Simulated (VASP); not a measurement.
# Ti11In4C4 (a cell with a defect) in VASP: single point with PBEsol

Aim: the single point of Ti11In4C4 (a cell with a defect) with PBEsol.

All numbers are computed with VASP 6.6.1; they aren't measurements. Logs are shortened: lines on timing, memory, paths and dates and some standing lists are left out, and cuts for length are marked.

## (1) The cell of the first run

The cell holds a defect, 19 atoms: a = 8.471 Å, b = 8.471 Å, c = 4.236 Å, α = 90.00°, β = 90.00°, γ = 90.00°.

## (2) Single point, PBEsol

INCAR

```
ALGO     = Normal         # electronic algorithm
EDIFF    = 1E-6           # SCF threshold, eV
ENCUT    = 520            # plane-wave cutoff, eV
GGA      = PS             # functional
GGA_COMPAT= False        
ISIF     = 2              # what is computed and relaxed
ISMEAR   = -1             # smearing method
LASPH    = True           # aspherical terms in the spheres
LCHARG   = False          # write CHGCAR
LREAL    = False          # projectors in reciprocal space
LWAVE    = False          # write WAVECAR
NBANDS   = 115            # bands
NELM     = 120            # most SCF steps
PREC     = Accurate       # precision mode
SIGMA    = 0.15           # smearing width, eV
```

KPOINTS

```
k-points
0
Gamma
  2 2 3
```

POSCAR

```
Ti11In4C4
1.0
    8.4711220000      0.0000000000      0.0000000000
    0.0000000000      8.4711220000      0.0000000000
    0.0000000000      0.0000000000      4.2355610000
Ti In C
11 4 4
Direct
    0.2298067175      0.2500000000      0.0000000000
    0.2412133866      0.0033352171      0.5000000000
    0.2547221383      0.7500000000      0.0000000000
    0.2412133866      0.4966647829      0.5000000000
    0.0000000000      0.7500000000      0.5000000000
    0.7701932825      0.2500000000      0.0000000000
    0.7587866134      0.0033352171      0.5000000000
    0.5000000000      0.2500000000      0.5000000000
    0.7452778617      0.7500000000      0.0000000000
    0.7587866134      0.4966647829      0.5000000000
    0.5000000000      0.7500000000      0.5000000000
    0.0000000000     -0.0060681205      0.0000000000
    0.0000000000      0.5060681205      0.0000000000
    0.5000000000      0.0050952392      0.0000000000
    0.5000000000      0.4949047608      0.0000000000
    0.2533447316      0.2500000000      0.5000000000
    0.2490340154      0.7500000000      0.5000000000
    0.7466552684      0.2500000000      0.5000000000
    0.7509659846      0.7500000000      0.5000000000
```

Potentials or basis: VASP PAW PBE potentials, release 64 (Ti_sv, In_d, C).

On the command line:

```
> cat potpaw_PBE.64/Ti_sv/POTCAR potpaw_PBE.64/In_d/POTCAR potpaw_PBE.64/C/POTCAR > POTCAR
> mpirun -np 1 vasp_std > vasp.out
```

OUTCAR:

```text
EDIFF = 1E-6
   ENCUT = 520
   GGA = PS
   ISIF = 2
   ISMEAR = -1
   LASPH = True
   LREAL = False
   NELM = 120
   PREC = Accurate

 ion  position               nearest neighbor table
   1  0.230  0.250  0.000-  16 2.13  16 2.13  12 2.91  13 2.91  14 3.09  15 3.09
   2  0.241  0.003  0.500-  16 2.09  17 2.15  12 2.94  12 2.94  14 3.05  14 3.05
   3  0.255  0.750  0.000-  17 2.12  17 2.12  12 2.99  13 2.99  14 3.00  15 3.00
   4  0.241  0.497  0.500-  16 2.09  17 2.15  13 2.94  13 2.94  15 3.05  15 3.05
   5  0.000  0.750  0.500-  17 2.11  19 2.11  12 2.96  13 2.96  12 2.96  13 2.96
   6  0.770  0.250  0.000-  18 2.13  18 2.13  12 2.91  13 2.91  14 3.09  15 3.09
   7  0.759  0.003  0.500-  18 2.09  19 2.15  12 2.94  12 2.94  14 3.05  14 3.05
   8  0.500  0.250  0.500-  16 2.09  18 2.09  14 2.96  15 2.96  14 2.96  15 2.96
   9  0.745  0.750  0.000-  19 2.12  19 2.12  12 2.99  13 2.99  14 3.00  15 3.00
  10  0.759  0.497  0.500-  18 2.09  19 2.15  13 2.94  13 2.94  15 3.05  15 3.05
  11  0.500  0.750  0.500-  17 2.13  19 2.13  14 3.03  15 3.03  14 3.03  15 3.03
  12  0.000  0.994  0.000-   1 2.91   6 2.91   2 2.94   7 2.94   2 2.94   7 2.94   5 2.96   5 2.96
                             9 2.99   3 2.99
  13  0.000  0.506  0.000-   1 2.91   6 2.91   4 2.94  10 2.94   4 2.94  10 2.94   5 2.96   5 2.96
                             3 2.99   9 2.99
  14  0.500  0.005  0.000-   8 2.96   8 2.96   9 3.00   3 3.00  11 3.03  11 3.03   2 3.05   7 3.05
                             7 3.05   2 3.05   1 3.09   6 3.09
  15  0.500  0.495  0.000-   8 2.96   8 2.96   9 3.00   3 3.00  11 3.03  11 3.03   4 3.05  10 3.05
                            10 3.05   4 3.05   1 3.09   6 3.09
  16  0.253  0.250  0.500-   8 2.09   4 2.09   2 2.09   1 2.13   1 2.13
  17  0.249  0.750  0.500-   5 2.11   3 2.12   3 2.12  11 2.13   4 2.15   2 2.15
  18  0.747  0.250  0.500-   8 2.09   7 2.09  10 2.09   6 2.13   6 2.13
  19  0.751  0.750  0.500-   5 2.11   9 2.12   9 2.12  11 2.13   7 2.15  10 2.15

  LATTYP: Found a simple tetragonal cell.
 ALAT       =     8.4711220000
 C/A-ratio  =     0.5000000000

  Lattice vectors:

 A1 = (   8.4711220000,   0.0000000000,   0.0000000000)
 A2 = (   0.0000000000,   8.4711220000,   0.0000000000)
 A3 = (   0.0000000000,   0.0000000000,   4.2355610000)

Analysis of symmetry for initial positions (statically):
=====================================================================
 Subroutine PRICEL returns:
 Original cell was already a primitive cell.

 Routine SETGRP: Setting up the symmetry group for a
 simple tetragonal supercell.

 Subroutine GETGRP returns: Found  8 space group operations
 (whereof  4 operations were pure point group operations)
 out of a pool of 16 trial point group operations.

The static configuration has the point symmetry C_2v.
 The point group associated with its full space group is D_2h.

Analysis of symmetry for dynamics (positions and initial velocities):
=====================================================================
 Subroutine PRICEL returns:
 Original cell was already a primitive cell.

 Routine SETGRP: Setting up the symmetry group for a
 simple tetragonal supercell.

 Subroutine GETGRP returns: Found  8 space group operations
 (whereof  4 operations were pure point group operations)
 out of a pool of 16 trial point group operations.

The dynamic configuration has the point symmetry C_2v.
 The point group associated with its full space group is D_2h.

 Subroutine INISYM returns: Found  8 space group operations
 (whereof  4 operations are pure point group operations),
 and found     1 'primitive' translations

----------------------------------------------------------------------------------------

                                     Primitive cell

  volume of cell :     303.9435

  direct lattice vectors                    reciprocal lattice vectors
     8.471122000  0.000000000  0.000000000     0.118048117  0.000000000  0.000000000
     0.000000000  8.471122000  0.000000000     0.000000000  0.118048117  0.000000000
     0.000000000  0.000000000  4.235561000     0.000000000  0.000000000  0.236096234

  length of vectors
     8.471122000  8.471122000  4.235561000     0.118048117  0.118048117  0.236096234

  position of ions in fractional coordinates (direct lattice)
     0.229806717  0.250000000  0.000000000
     0.241213387  0.003335217  0.500000000
     0.254722138  0.750000000  0.000000000
     0.241213387  0.496664783  0.500000000
     0.000000000  0.750000000  0.500000000
     0.770193283  0.250000000  0.000000000
[... 11 lines left out ...]
     0.746655268  0.250000000  0.500000000
     0.750965985  0.750000000  0.500000000

  ion indices of the primitive-cell ions
   primitive index   ion index
                 1           1
                 2           2
                 3           3
                 4           4
                 5           5
                 6           6
[... 11 lines left out ...]
                18          18
                19          19

----------------------------------------------------------------------------------------

 KPOINTS: k-points

Automatic generation of k-mesh.
 Grid dimensions read from file:
 generate k-points for:    2    2    3

 Generating k-lattice:

  Cartesian coordinates                     Fractional coordinates (reciprocal lattice)
     0.059024058  0.000000000  0.000000000     0.500000000  0.000000000  0.000000000
     0.000000000  0.059024058  0.000000000     0.000000000  0.500000000  0.000000000
     0.000000000  0.000000000  0.078698745     0.000000000  0.000000000  0.333333333

  Length of vectors
     0.059024058  0.059024058  0.078698745

  Shift w.r.t. Gamma in fractional coordinates (k-lattice)
     0.000000000  0.000000000  0.000000000

 Subroutine IBZKPT returns following result:
 ===========================================

 Found      8 irreducible k-points:

 Following reciprocal coordinates:
            Coordinates               Weight
  0.000000  0.000000  0.000000      1.000000
  0.500000  0.000000  0.000000      1.000000
  0.000000  0.500000  0.000000      1.000000
  0.500000  0.500000  0.000000      1.000000
  0.000000  0.000000  0.333333      2.000000
  0.500000  0.000000  0.333333      2.000000
  0.000000  0.500000  0.333333      2.000000
  0.500000  0.500000  0.333333      2.000000
   k-points           NKPTS =      8   k-points in BZ     NKDIM =      8   number of bands    NBANDS=    115
   number of dos      NEDOS =    301   number of ions     NIONS =     19
   total plane-waves  NPLWV = 131072
   dimension x,y,z NGX =    64 NGY =   64 NGZ =   32
   dimension x,y,z NGXF=   128 NGYF=  128 NGZF=   64
   ions per type =              11   4   4
   NGX,Y,Z   is equivalent  to a cutoff of  12.56, 12.56, 12.56 a.u.
   NGXF,Y,Z  is equivalent  to a cutoff of  25.12, 25.12, 25.12 a.u.
 SYSTEM =  unknown system
   PREC   = accura    normal or accurate (medium, high low for compatibility)
   ISTART =      0    job   : 0-new  1-cont  2-samecut
   ICHARG =      2    charge: 1-file 2-atom 10-const
   ISPIN  =      1    spin polarized calculation?
   LNONCOLLINEAR =      F non collinear calculations
   LSORBIT =      F    spin-orbit coupling
   LASPH  =      T    aspherical Exc in radial PAW
   ENCUT  =  520.0 eV  38.22 Ry    6.18 a.u.  15.75 15.75  7.88*2*pi/ulx,y,z
   NELM   =    120;   NELMIN=  2; NELMDL= -5     # of ELM steps
   EDIFF  = 0.1E-05   stopping-criterion for ELM
   LREAL  =      F    real-space projection
   EDIFFG = 0.1E-04   stopping-criterion for IOM
   NSW    =      0    number of steps for IOM
   IBRION =     -1    ionic relax: 0-MD 1-quasi-New 2-CG
   NFREE  =      0    steps in history (QN), initial steepest desc. (CG)
   ISIF   =      2    stress and relaxation
   ISYM   =      2    0-nonsym 1-usesym 2-fastsym
   POTIM  = 0.5000    time-step for ionic-motion
   TEBEG  =    0.0;   TEEND  =   0.0 temperature during run
   PSTRESS=    0.0 pullay stress
   NELECT =     200.0000    total number of electrons
   NUPDOWN=      -1.0000    fix difference up-down
   EMIN   =  10.00;   EMAX   =-10.00  energy-range for DOS
   EFERMI =   0.00;   METHOD = LEGACY
   ISMEAR =    -1;   SIGMA  =   0.15  broadening in eV -4-tet -1-fermi 0-gaus
   EFERMI_NEDOS =   21; number of points for ismear=-14 and -15
   IALGO  =     38    algorithm
   IMIX   =      4    mixing-type and parameters
     AMIX     =   0.40;   BMIX     =  1.00
     AMIX_MAG =   1.60;   BMIX_MAG =  1.00
  volume/ion in A,a.u.               =      16.00       107.95
  Fermi-wavevector in a.u.,A,eV,Ry     =   1.423925  2.690829 27.586675  2.027563
  Thomas-Fermi vector in A             =   2.544471
   LORBIT       =      0    0 simple, 1 ext, 2 COOP (PROOUT), +10 PAW based schemes
   GGA     = PS    functional components
   LHFCALC =     F    Hartree Fock is set to
   AEXX    =    0.0000 exact exchange contribution
   IVDW    =     0    specifies the selected vdW correction
   LEPSILON=     F    determine dielectric tensor
   LRPA    =     F    only Hartree local field effects (RPA)
 non-spin polarized calculation
  energy-cutoff  :      520.00
  volume of cell :      303.94
 maximum number of plane-waves:      8231
 NGX is ok and might be reduce to    64
   NGX = 31   NGY = 31   NGZ = 15

 number of electron     199.9999991 magnetization

 Free energy of the ion-electron system (eV)
  ---------------------------------------------------
  ext. energy  EPLUGINS =         0.00000000
  ---------------------------------------------------
  free energy    TOTEN  =      -151.78317668 eV

  energy without entropy =     -150.75103034  energy(sigma->0) =     -151.26710351

 E-fermi :   8.3353     XC(G=0): -11.5858

 val. band max:        8.3186210576   @ k =   0.5000   0.0000   0.0000
 cond. band min:       8.3406280362   @ k =   0.5000   0.0000   0.0000
 fundamental gap:      0.0220069786
 Fermi energy:         8.3352847365

 k-point     1 :       0.0000    0.0000    0.0000
  band No.  band energies     occupation
      1     -48.5097      2.00000
      2     -48.4656      2.00000
      3     -48.4255      2.00000
      4     -48.4198      2.00000
      5     -48.3969      2.00000
      6     -48.3896      2.00000
[... 104 lines left out ...]
    111       9.6215      0.00038
    112       9.7390      0.00017
[... 803 lines left out ...]
    111       9.3823      0.00186
    112       9.4426      0.00124
 [bands above 112 left out]

------------------------ aborting loop because EDIFF is reached ----------------------------------------

  FORCE on cell =-STRESS in cart. coord.  units (eV):
  Direction    XX          YY          ZZ          XY          YZ          ZX
  --------------------------------------------------------------------------------------
  -------------------------------------------------------------------------------------
  Total       -8.4475653     -8.3247737    -11.9803713      0.0000000      0.0000000      0.0000000
  in kB      -44.5296544    -43.8823829    -63.1521365      0.0000000      0.0000000      0.0000000
  external PRESSURE =     -50.5213913 kB  Pullay stress =       0.0000000 kB

 VOLUME and BASIS-vectors are now :
 -----------------------------------------------------------------------------
  energy-cutoff  :      520.00
  volume of cell :      303.94
      direct lattice vectors                 reciprocal lattice vectors
     8.471122000  0.000000000  0.000000000     0.118048117  0.000000000  0.000000000
     0.000000000  8.471122000  0.000000000     0.000000000  0.118048117  0.000000000
     0.000000000  0.000000000  4.235561000     0.000000000  0.000000000  0.236096234

 POSITION                                       TOTAL-FORCE (eV/Angst)
 -----------------------------------------------------------------------------------
      1.94672      2.11778      0.00000        -0.033667     -0.000000      0.000000
      2.04335      0.02825      2.11778        -0.013843     -0.016535      0.000000
      2.15778      6.35334      0.00000        -0.004948     -0.000000      0.000000
      2.04335      4.20731      2.11778        -0.013843      0.016535      0.000000
      0.00000      6.35334      2.11778         0.000000     -0.000000      0.000000
      6.52440      2.11778      0.00000         0.033667      0.000000      0.000000
[... 11 lines left out ...]
      6.32501      2.11778      2.11778        -0.018572      0.000000      0.000000
      6.36152      6.35334      2.11778         0.012871      0.000000      0.000000
 -----------------------------------------------------------------------------------
    total drift:                                0.000000     -0.000000      0.000000

  FREE ENERGIE OF THE ION-ELECTRON SYSTEM (eV)
  ---------------------------------------------------
  free  energy   TOTEN  =      -151.7831766773 eV

  energy  without entropy=     -150.7510303365  energy(sigma->0) =     -151.26710351
```

It took 12 min on 1 thread of Intel Xeon Platinum 8124M at 3.00GHz (Skylake/Cascade Lake), shared host; peak memory 0.45 GiB.

What came out:

```yaml
Free_energy: -151.7832 eV
Pressure: -5.1 GPa
Largest_force: 0.034 eV/Å
Band_gap_on_the_k_mesh: zero (bands 100 and 101 overlap by 0.54 eV)
```

Forces on the atoms (eV/Å):
```
Ti  -0.034  0.000  0.000
Ti  -0.014 -0.017  0.000
Ti  -0.005  0.000  0.000
Ti  -0.014  0.017  0.000
Ti   0.000  0.000  0.000
Ti   0.034  0.000  0.000
Ti   0.014 -0.017  0.000
Ti   0.000  0.000  0.000
Ti   0.005  0.000  0.000
Ti   0.014  0.017  0.000
Ti   0.000  0.000  0.000
In   0.000  0.016  0.000
In   0.000 -0.016  0.000
In   0.000 -0.002  0.000
In   0.000  0.002  0.000
C    0.019  0.000  0.000
C   -0.013  0.000  0.000
C   -0.019  0.000  0.000
C    0.013  0.000  0.000
```

Stress tensor (GPa, compression positive):
```
-4.45  0.00  0.00
 0.00 -4.39  0.00
 0.00  0.00 -6.32
```

Levels at points of the mesh, in eV from the Fermi level:
| k point | band 97 | band 98 | band 99 | band 100 | band 101 | band 102 | band 103 | band 104 |
| --- | --- | --- | --- | --- | --- | --- | --- | --- |
| (0.00, 0.00, 0.00) | -0.93 | -0.81 | -0.30 | -0.15 | 0.23 | 0.31 | 0.50 | 0.52 |
| (0.50, 0.00, 0.00) | -0.87 | -0.76 | -0.65 | -0.02 | -0.02 | 0.01 | 0.48 | 0.48 |
| (0.00, 0.50, 0.00) | -0.76 | -0.56 | -0.46 | -0.40 | -0.26 | 0.05 | 0.61 | 0.64 |
| (0.50, 0.50, 0.00) | -0.49 | -0.48 | -0.45 | -0.39 | -0.39 | -0.15 | 0.27 | 0.49 |

Caveat: the k points lie up to 0.49 Å⁻¹ apart, too coarse for converged energies and pressures of a metal; the PAW data sets were made with another functional, which shifts forces and pressure a little; spin-orbit coupling is left out, which moves the levels of the heavy elements.

The gap in the log of VASP goes by the Fermi energy; the results here count the filled bands.